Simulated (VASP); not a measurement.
# Li2BrCl: structure and properties in VASP

Aim: relax Li2BrCl, then compute properties on the relaxed cell. The steps: rough relaxation of the start cell, full relaxation (r2SCAN-L), density, ELF and potential (r2SCAN-L), band structure (r2SCAN-L), density of states (r2SCAN-L) and bands along the symmetry lines (TB-mBJ). The cell is invented: it takes the structure of a Materials Project entry for Na2BrCl (space group 166 there), with some of its atoms replaced by other elements, volume scaled by an estimate. It may not be a known or stable phase.

Main program and level: VASP 6.6.1; r2SCAN-L; plane waves and PAW (Br, Cl, Li_sv).

## (1) Starting point

Before any relaxation, the start is as follows. The structure is trigonal, space group R-3m (No. 166). The conventional cell has a = 3.808 Å, b = 3.808 Å, c = 18.678 Å, α = 90.00°, β = 90.00°, γ = 120.00°. Nearest to Br lie 6 Li at 2.74 Å. Cl has 6 Li at 2.65 Å nearest. Nearest to Li lie 3 Cl at 2.65 Å and 3 Br at 2.74 Å. It derives from Na2BrCl. it takes the structure of a Materials Project entry for Na2BrCl (space group 166 there), with some of its atoms replaced by other elements, volume scaled by an estimate. Farther neighbours and most contacts between anions are not listed.

As a file:

```cif
data_structure
_symmetry_space_group_name_H-M 'R-3m:H'
_symmetry_Int_Tables_number 166
_cell_length_a 3.8078
_cell_length_b 3.8078
_cell_length_c 18.6781
_cell_angle_alpha 90.000
_cell_angle_beta 90.000
_cell_angle_gamma 120.000
_cell_volume 234.54
loop_
_atom_site_label
_atom_site_type_symbol
_atom_site_symmetry_multiplicity
_atom_site_Wyckoff_symbol
_atom_site_fract_x
_atom_site_fract_y
_atom_site_fract_z
_atom_site_occupancy
Br1 Br 3 b 0.33333 0.66667 0.16667 1
Cl1 Cl 3 a 0.00000 0.00000 0.00000 1
Li1 Li 6 c 0.00000 0.00000 0.25419 1
```

## (2) Rough relaxation of the start cell

The start is only an estimate, so a cheap relaxation brings it near a minimum before any careful run.

Contents of INCAR:

```
SYSTEM = Li2BrCl
PREC = Normal
ENCUT = 650
EDIFF = 1E-05
NELM = 60
ISMEAR = -1
SIGMA = 0.05
LREAL = .FALSE.
ALGO = Normal
METAGGA = R2SCANL
LASPH = .TRUE.
NBANDS = 16
LORBIT = 11
LWAVE = .FALSE.
LCHARG = .FALSE.
KPAR = 2
IBRION = 2
NSW = 40
ISIF = 3
EDIFFG = -0.04
```

Contents of POSCAR:

```
Li2BrCl
1.0
    1.9038950000      1.0992140000      6.2260320000
   -1.9038950000      1.0992140000      6.2260320000
    0.0000000000     -2.1984280000      6.2260320000
Br Cl Li
1 1 2
Direct
    0.5000000000      0.5000000000      0.5000000000
    0.0000000000      0.0000000000      0.0000000000
    0.2541929500      0.2541929500      0.2541929500
    0.7458070500      0.7458070500      0.7458070500
```

Contents of KPOINTS:

```
Automatic mesh
0
Gamma
5 5 5
0 0 0
```

PAW data sets: Br, Cl and Li_sv (PBE family, release 64).

The run is started by

```console
$ mpirun -np 2 vasp_std
```

Planned after this: full relaxation (r2SCAN-L); density, ELF and potential (r2SCAN-L); band structure (r2SCAN-L); density of states (r2SCAN-L); bands along the symmetry lines (TB-mBJ).

**Question.** What will these runs give for the relaxed volume; band gap; and gap among the points of the DOS mesh alone, an upper bound?

With r2SCAN-L, Li2BrCl relaxes to 18.42 Å³/atom in space group R-3m (held by the symmetry of the run) and has a direct gap of 5.64 eV. Not obtained: bands along the symmetry lines (TB-mBJ), because the run hit its time limit. Band structure (r2SCAN-L): The path shows a direct gap of 5.64 eV (valence top at Γ, conduction bottom at Γ).

- relaxed volume: 18.42 Å³/atom
- relaxed conventional cell a, b, c: 3.710, 3.710, 18.543 Å; angles 90.0, 90.0, 120.0°
- band gap: 5.64 eV, direct
- gap among the points of the DOS mesh alone, an upper bound: 5.64 eV

Semilocal functionals usually underestimate gaps. Spin-orbit coupling is left out; it would split some degenerate bands. No search among competing phases was made. All values are for a static lattice at zero temperature.

Measured cost of this study's runs, whether or not they are used above (VASP, Li2BrCl, 4 atoms, cutoff 650 eV), all on 2 MPI ranks of AMD EPYC 7R43 (Zen 3), shared host:

| run | level | k-mesh | wall time |
| --- | --- | --- | --- |
| cell relaxation | – | 5×5×5 | 8.3 min |
| cell relaxation | – | 7×7×7 | 18 min |
| SCF | – | 7×7×7 | 3.7 min |
| SCF and bands | – | 7×7×7 | 10 min |
| SCF and DOS | – | 10×10×10 | 12 min |
| SCF and bands (stopped at its time limit) | TB-mBJ | 7×7×7 | 32 min |

[Lines on the potential files, build, host, timing and source positions are cut from VASP's logs without a mark.]

[Logs are printed without paths, hosts, clocks, repeated set-up lines and the standing remarks that a program may print on its own settings, such as how far it seeks lower states.]

[Hosts, paths, dates, database ids (printed as entryN), source tags and the programs' standing remarks are cut or masked in the printed files.]

[A measured line is paired with the nearest computed mode of its activity, which favours agreement.]

[In band tables of VASP the shares of atoms and orbitals are scaled to a sum of 1 inside the atoms' spheres.]
